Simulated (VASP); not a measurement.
# Sn2Ir in VASP: a series of runs

The runs below take Sn2Ir through single point, relaxation of the atoms, with PBEsol.

All numbers are computed with VASP 6.6.1; they aren't measurements. Logs are shortened: lines on timing, memory, paths and dates and some standing lists are left out, and cuts for length are marked.

### Step 1. The cell of the first run

The typed cell holds 3 atoms: a = 4.482 Å, b = 4.482 Å, c = 4.482 Å, α = 60.00°, β = 60.00°, γ = 60.00°.

### Step 2. Single point, PBEsol

File INCAR:

```
PREC = Accurate
ENCUT = 500
EDIFF = 1E-6
ISMEAR = 1
SIGMA = 0.1
LREAL = False
LASPH = True
NELM = 120
ALGO = Normal
ISIF = 2
LWAVE = False
LCHARG = True
GGA = PS
LELF = True
LVHAR = True
NBANDS = 26
GGA_COMPAT = False
```

File KPOINTS:

```
regular mesh
0
Gamma
  4 4 4
```

File POSCAR:

```
Sn2Ir
1.0
    4.4816430000      0.0000000000      0.0000000000
    2.2408215000      3.8812166887      0.0000000000
    2.2408215000      1.2937388962      3.6592461864
Sn Ir
2 1
Direct
    0.2505963390      0.2531850421      0.2470113479
    0.7506704082      0.7541149843      0.7459420803
    0.0005674182      0.0037940203     -0.0035433946
```

Potentials or basis: VASP PAW PBE potentials, release 64 (Sn_d, Ir).

The run is started by

```bash
> cat potpaw_PBE.64/Sn_d/POTCAR potpaw_PBE.64/Ir/POTCAR > POTCAR
> mpirun -np 1 vasp_std > vasp.out
```

OUTCAR:

```text
PREC = Accurate
   ENCUT = 500
   EDIFF = 1E-6
   ISMEAR = 1
   LREAL = False
   LASPH = True
   NELM = 120
   ISIF = 2
   GGA = PS

 ion  position               nearest neighbor table
   1  0.251  0.253  0.247-   3 2.74   3 2.74   3 2.74   3 2.75   2 3.17   2 3.17   2 3.17   2 3.17
                             2 3.17   2 3.17
   2  0.751  0.754  0.746-   3 2.74   3 2.74   3 2.74   3 2.75   1 3.17   1 3.17   1 3.17   1 3.17
                             1 3.17   1 3.17
   3  0.001  0.004  0.996-   1 2.74   2 2.74   1 2.74   1 2.74   2 2.74   2 2.74   2 2.75   1 2.75

  LATTYP: Found a face centered cubic cell.
 ALAT       =     6.3380003123

  Lattice vectors:

 A1 = (   4.4816430000,   0.0000000000,   0.0000000000)
 A2 = (   2.2408215000,   3.8812166887,   0.0000000000)
 A3 = (   2.2408215000,   1.2937388962,   3.6592461864)

Analysis of symmetry for initial positions (statically):
=====================================================================
 Subroutine PRICEL returns:
 Original cell was already a primitive cell.

 Routine SETGRP: Setting up the symmetry group for a
 face centered cubic supercell.

 Subroutine GETGRP returns: Found  1 space group operations
 (whereof  1 operations were pure point group operations)
 out of a pool of 48 trial point group operations.

The static configuration has the point symmetry C_1 .

Analysis of symmetry for dynamics (positions and initial velocities):
=====================================================================
 Subroutine PRICEL returns:
 Original cell was already a primitive cell.

 Routine SETGRP: Setting up the symmetry group for a
 face centered cubic supercell.

 Subroutine GETGRP returns: Found  1 space group operations
 (whereof  1 operations were pure point group operations)
 out of a pool of 48 trial point group operations.

The dynamic configuration has the point symmetry C_1 .

 Subroutine INISYM returns: Found  1 space group operations
 (whereof  1 operations are pure point group operations),
 and found     1 'primitive' translations

----------------------------------------------------------------------------------------

                                     Primitive cell

  volume of cell :      63.6498

  direct lattice vectors                    reciprocal lattice vectors
     4.481643000  0.000000000  0.000000000     0.223132454 -0.128825582 -0.091093443
     2.240821500  3.881216689  0.000000000     0.000000000  0.257651165 -0.091093443
     2.240821500  1.293738896  3.659246186     0.000000000  0.000000000  0.273280329

  length of vectors
     4.481643000  4.481643000  4.481643000     0.273280329  0.273280329  0.273280329

  position of ions in fractional coordinates (direct lattice)
     0.250596339  0.253185042  0.247011348
     0.750670408  0.754114984  0.745942080
     0.000567418  0.003794020  0.996456605

  ion indices of the primitive-cell ions
   primitive index   ion index
                 1           1
                 2           2
                 3           3

----------------------------------------------------------------------------------------

 KPOINTS: regular mesh

Automatic generation of k-mesh.
 Grid dimensions read from file:
 generate k-points for:    4    4    4

 Generating k-lattice:

  Cartesian coordinates                     Fractional coordinates (reciprocal lattice)
     0.055783113 -0.032206396 -0.022773361     0.250000000  0.000000000 -0.000000000
     0.000000000  0.064412791 -0.022773361     0.000000000  0.250000000 -0.000000000
     0.000000000  0.000000000  0.068320082     0.000000000  0.000000000  0.250000000

  Length of vectors
     0.068320082  0.068320082  0.068320082

  Shift w.r.t. Gamma in fractional coordinates (k-lattice)
     0.000000000  0.000000000  0.000000000

 Subroutine IBZKPT returns following result:
 ===========================================

 Found     36 irreducible k-points:

 Following reciprocal coordinates:
            Coordinates               Weight
  0.000000  0.000000  0.000000      1.000000
  0.250000 -0.000000 -0.000000      2.000000
  0.000000  0.250000  0.000000      2.000000
  0.000000  0.000000  0.250000      2.000000
  0.250000  0.250000  0.250000      2.000000
  0.500000 -0.000000 -0.000000      1.000000
[... 16 lines left out ...]
  0.250000  0.500000  0.500000      2.000000
  0.500000 -0.000000  0.250000      2.000000
 [... further k-points ...]
   k-points           NKPTS =     36   k-points in BZ     NKDIM =     36   number of bands    NBANDS=     26
   number of dos      NEDOS =    301   number of ions     NIONS =      3
   total plane-waves  NPLWV =  46656
   dimension x,y,z NGX =    36 NGY =   36 NGZ =   36
   dimension x,y,z NGXF=    72 NGYF=   72 NGZF=   72
   ions per type =               2   1
   NGX,Y,Z   is equivalent  to a cutoff of  13.35, 13.35, 13.35 a.u.
   NGXF,Y,Z  is equivalent  to a cutoff of  26.71, 26.71, 26.71 a.u.
 SYSTEM =  unknown system
   PREC   = accura    normal or accurate (medium, high low for compatibility)
   ISTART =      0    job   : 0-new  1-cont  2-samecut
   ICHARG =      2    charge: 1-file 2-atom 10-const
   ISPIN  =      1    spin polarized calculation?
   LNONCOLLINEAR =      F non collinear calculations
   LSORBIT =      F    spin-orbit coupling
   LASPH  =      T    aspherical Exc in radial PAW
   ENCUT  =  500.0 eV  36.75 Ry    6.06 a.u.   8.17  8.17  8.17*2*pi/ulx,y,z
   NELM   =    120;   NELMIN=  2; NELMDL= -5     # of ELM steps
   EDIFF  = 0.1E-05   stopping-criterion for ELM
   LREAL  =      F    real-space projection
   EDIFFG = 0.1E-04   stopping-criterion for IOM
   NSW    =      0    number of steps for IOM
   IBRION =     -1    ionic relax: 0-MD 1-quasi-New 2-CG
   NFREE  =      0    steps in history (QN), initial steepest desc. (CG)
   ISIF   =      2    stress and relaxation
   ISYM   =      2    0-nonsym 1-usesym 2-fastsym
   POTIM  = 0.5000    time-step for ionic-motion
   TEBEG  =    0.0;   TEEND  =   0.0 temperature during run
   PSTRESS=    0.0 pullay stress
   NELECT =      37.0000    total number of electrons
   NUPDOWN=      -1.0000    fix difference up-down
   EMIN   =  10.00;   EMAX   =-10.00  energy-range for DOS
   EFERMI =   0.00;   METHOD = LEGACY
   ISMEAR =     1;   SIGMA  =   0.10  broadening in eV -4-tet -1-fermi 0-gaus
   EFERMI_NEDOS =   21; number of points for ismear=-14 and -15
   IALGO  =     38    algorithm
   IMIX   =      4    mixing-type and parameters
     AMIX     =   0.40;   BMIX     =  1.00
     AMIX_MAG =   1.60;   BMIX_MAG =  1.00
  volume/ion in A,a.u.               =      21.22       143.18
  Fermi-wavevector in a.u.,A,eV,Ry     =   1.366291  2.581915 25.398683  1.866751
  Thomas-Fermi vector in A             =   2.492444
   LORBIT       =      0    0 simple, 1 ext, 2 COOP (PROOUT), +10 PAW based schemes
   GGA     = PS    functional components
   LHFCALC =     F    Hartree Fock is set to
   AEXX    =    0.0000 exact exchange contribution
   IVDW    =     0    specifies the selected vdW correction
   LEPSILON=     F    determine dielectric tensor
   LRPA    =     F    only Hartree local field effects (RPA)
 non-spin polarized calculation
 Methfessel and Paxton  Order N= 1 SIGMA  =   0.10
  energy-cutoff  :      500.00
  volume of cell :       63.65
 maximum number of plane-waves:      1639
 NGX is ok and might be reduce to    36
   NGX = 17   NGY = 17   NGZ = 17

 number of electron      37.0000002 magnetization

 Free energy of the ion-electron system (eV)
  ---------------------------------------------------
  ext. energy  EPLUGINS =         0.00000000
  ---------------------------------------------------
  free energy    TOTEN  =       -19.18605346 eV

  energy without entropy =      -19.18494093  energy(sigma->0) =      -19.18568262

 E-fermi :   8.8847     XC(G=0): -11.5043

 val. band max:        8.8394987627   @ k =   0.2500   0.2500  -0.0000
 cond. band min:       9.0788056564   @ k =   0.2500  -0.0000   0.2500
 fundamental gap:      0.2393068937
 Fermi energy:         8.8847035385

 k-point     1 :       0.0000    0.0000    0.0000
  band No.  band energies     occupation
      1     -12.6100      2.00000
      2     -12.6099      2.00000
      3     -12.4934      2.00000
      4     -12.4930      2.00000
      5     -12.4926      2.00000
      6     -12.3303      2.00000
[... 18 lines left out ...]
     25      13.4433      0.00000
     26      13.4563      0.00000

 k-point     2 :       0.2500   -0.0000   -0.0000
  band No.  band energies     occupation
      1     -12.5502      2.00000
      2     -12.5501      2.00000
      3     -12.4813      2.00000
      4     -12.4686      2.00000
      5     -12.4680      2.00000
      6     -12.3527      2.00000
[... 18 lines left out ...]
     25      15.4834      0.00000
     26      15.4903      0.00000

 k-point     3 :       0.0000    0.2500    0.0000
  band No.  band energies     occupation
      1     -12.5502      2.00000
      2     -12.5501      2.00000
      3     -12.4815      2.00000
      4     -12.4683      2.00000
      5     -12.4679      2.00000
      6     -12.3525      2.00000
[... 18 lines left out ...]
     25      15.4856      0.00000
     26      15.4901      0.00000

 k-point     4 :       0.0000    0.0000    0.2500
  band No.  band energies     occupation
      1     -12.5502      2.00000
      2     -12.5501      2.00000
      3     -12.4810      2.00000
      4     -12.4687      2.00000
      5     -12.4684      2.00000
      6     -12.3527      2.00000
[... 18 lines left out ...]
     25      15.4837      0.00000
     26      15.4871      0.00000

 k-point     5 :       0.2500    0.2500    0.2500
  band No.  band energies     occupation
      1     -12.5502      2.00000
      2     -12.5501      2.00000
      3     -12.4813      2.00000
      4     -12.4686      2.00000
      5     -12.4680      2.00000
      6     -12.3527      2.00000
[... 18 lines left out ...]
     25      15.4834      0.00000
     26      15.4903      0.00000

 k-point     6 :       0.5000   -0.0000   -0.0000
  band No.  band energies     occupation
      1     -12.4320      2.00000
      2     -12.4156      2.00000
      3     -12.4148      2.00000
      4     -12.4100      2.00000
      5     -12.4094      2.00000
      6     -12.4079      2.00000
[... 427 lines left out ...]
 k-point    21 :       0.0000    0.2500    0.5000
  band No.  band energies     occupation
      1     -12.5373      2.00000
      2     -12.4925      2.00000
      3     -12.4520      2.00000
      4     -12.4129      2.00000
      5     -12.4127      2.00000
      6     -12.4070      2.00000
[... 18 lines left out ...]
     25      18.3145      0.00000
     26      18.8542      0.00000

 k-point    22 :      -0.2500    0.2500   -0.2500
  band No.  band energies     occupation
      1     -12.5372      2.00000
      2     -12.4925      2.00000
      3     -12.4521      2.00000
      4     -12.4128      2.00000
      5     -12.4117      2.00000
      6     -12.4076      2.00000
[... 18 lines left out ...]
     25      18.3101      0.00000
     26      18.8566      0.00000

 k-point    23 :       0.2500    0.5000    0.5000
  band No.  band energies     occupation
      1     -12.5373      2.00000
      2     -12.4925      2.00000
      3     -12.4520      2.00000
      4     -12.4129      2.00000
      5     -12.4121      2.00000
      6     -12.4073      2.00000
[... 18 lines left out ...]
     25      18.3128      0.00000
     26      18.8554      0.00000

 k-point    24 :       0.5000   -0.0000    0.2500
  band No.  band energies     occupation
      1     -12.5373      2.00000
      2     -12.4925      2.00000
      3     -12.4519      2.00000
      4     -12.4128      2.00000
      5     -12.4125      2.00000
      6     -12.4069      2.00000
[... 18 lines left out ...]
     25      18.3151      0.00000
     26      18.8545      0.00000

 [... further k-points ...]

------------------------ aborting loop because EDIFF is reached ----------------------------------------

  FORCE on cell =-STRESS in cart. coord.  units (eV):
  Direction    XX          YY          ZZ          XY          YZ          ZX
  --------------------------------------------------------------------------------------
  -------------------------------------------------------------------------------------
  Total       -0.3791326     -0.4070732     -0.3406070      0.0001361      0.0106866      0.0000717
  in kB       -9.5434399    -10.2467551     -8.5736816      0.0034269      0.2690011      0.0018044
  external PRESSURE =      -9.4546255 kB  Pullay stress =       0.0000000 kB

 VOLUME and BASIS-vectors are now :
 -----------------------------------------------------------------------------
  energy-cutoff  :      500.00
  volume of cell :       63.65
      direct lattice vectors                 reciprocal lattice vectors
     4.481643000  0.000000000  0.000000000     0.223132454 -0.128825582 -0.091093443
     2.240821500  3.881216689  0.000000000     0.000000000  0.257651165 -0.091093443
     2.240821500  1.293738896  3.659246186     0.000000000  0.000000000  0.273280329

 POSITION                                       TOTAL-FORCE (eV/Angst)
 -----------------------------------------------------------------------------------
      2.24393      1.30223      0.90388        -0.000006      0.010144     -0.013008
      6.72560      3.89194      2.72959        -0.000158     -0.005779      0.012418
      2.24393      1.30388      3.64628         0.000165     -0.004364      0.000590
 -----------------------------------------------------------------------------------
    total drift:                               -0.000063     -0.000065      0.000084

  FREE ENERGIE OF THE ION-ELECTRON SYSTEM (eV)
  ---------------------------------------------------
  free  energy   TOTEN  =       -19.1860534568 eV

  energy  without entropy=      -19.1849409321  energy(sigma->0) =      -19.18568262
```

Wall time 93 s (1 thread of Intel Xeon 8259CL, shared host); peak memory 0.23 GiB.

Results:

* Free energy: -19.1861 eV
* Pressure: -0.9 GPa
* Largest force: 0.016 eV/Å
* Band gap on the k mesh: zero (an odd number of electrons rules out a gap without spin polarisation)

Forces on the atoms (eV/Å):
```
Sn   0.000  0.010 -0.013
Sn   0.000 -0.006  0.012
Ir   0.000 -0.004  0.001
```

Caveat: the k points lie up to 0.43 Å⁻¹ apart, too coarse for converged energies and pressures of a metal; the PAW data sets were made with another functional, which shifts forces and pressure a little; spin-orbit coupling is left out, which moves the levels of the heavy elements.

### Step 3. Relaxation of the atoms, PBEsol

File INCAR:

```
  PREC = Accurate
  ENCUT = 450
  EDIFF = 1E-7
  ISMEAR = 1
  SIGMA = 0.1
  LREAL = False
  LASPH = True
  NELM = 120
  ALGO = Normal
  ISIF = 2
  LWAVE = False
  LCHARG = False
  GGA = PS
  IBRION = 2
  NSW = 80
  EDIFFG = -0.01
  GGA_COMPAT = False
  NELMIN = 4
```

File KPOINTS:

```
Automatic mesh
0
Gamma
  4 4 4
```

File POSCAR:

```
Sn2Ir
1.0
    4.4816430000      0.0000000000      0.0000000000
    2.2408215000      3.8812166887      0.0000000000
    2.2408215000      1.2937388962      3.6592461864
Sn Ir
2 1
Direct
    0.2500000000      0.2500000000      0.2500000000
    0.7500000000      0.7500000000      0.7500000000
    0.0000000000      0.0000000000      0.0000000000
```

Potentials or basis: VASP PAW PBE potentials, release 64 (Sn_d, Ir).

The run is started by

```bash
> cat potpaw_PBE.64/Sn_d/POTCAR potpaw_PBE.64/Ir/POTCAR > POTCAR
> mpirun -np 1 vasp_std > vasp.out
```

Wall time 30 s (1 thread of Intel Xeon 8259CL, shared host); peak memory 0.17 GiB.

It converged, with:

```
Free energy             : -19.1860 eV
Pressure after relaxing : -0.9 GPa
Band gap on the k mesh  : zero (an odd number of electrons rules out a gap without spin polarisation)
```

Final structure:
```
Sn Ir
1.0
     4.48164    0.00000    0.00000
     2.24082    3.88122    0.00000
     2.24082    1.29374    3.65925
Sn Ir
2 1
Direct
  0.25000 0.25000 0.25000
  0.75000 0.75000 0.75000
  0.00000 0.00000 0.00000
```

Levels at points of the mesh, in eV from the Fermi level:
```tsv
k point	band 15	band 16	band 17	band 18	band 19	band 20	band 21	band 22
(0.00, 0.00, 0.00)	-2.24	-2.17	-2.17	3.58	3.58	3.58	3.90	3.90
(0.50, 0.00, 0.00)	-2.93	-2.10	-2.10	-0.08	-0.08	1.27	2.57	4.14
(0.50, 0.50, 0.00)	-2.97	-2.52	-2.52	-2.22	-2.01	1.27	3.31	8.16
```

Caveat: the k points lie up to 0.43 Å⁻¹ apart, too coarse for converged energies and pressures of a metal; the relaxation stopped at its first step, so nothing moved; the PAW data sets were made with another functional, which shifts forces and pressure a little; spin-orbit coupling is left out, which moves the levels of the heavy elements.

The gap in the log of VASP goes by the Fermi energy; the results here count the filled bands.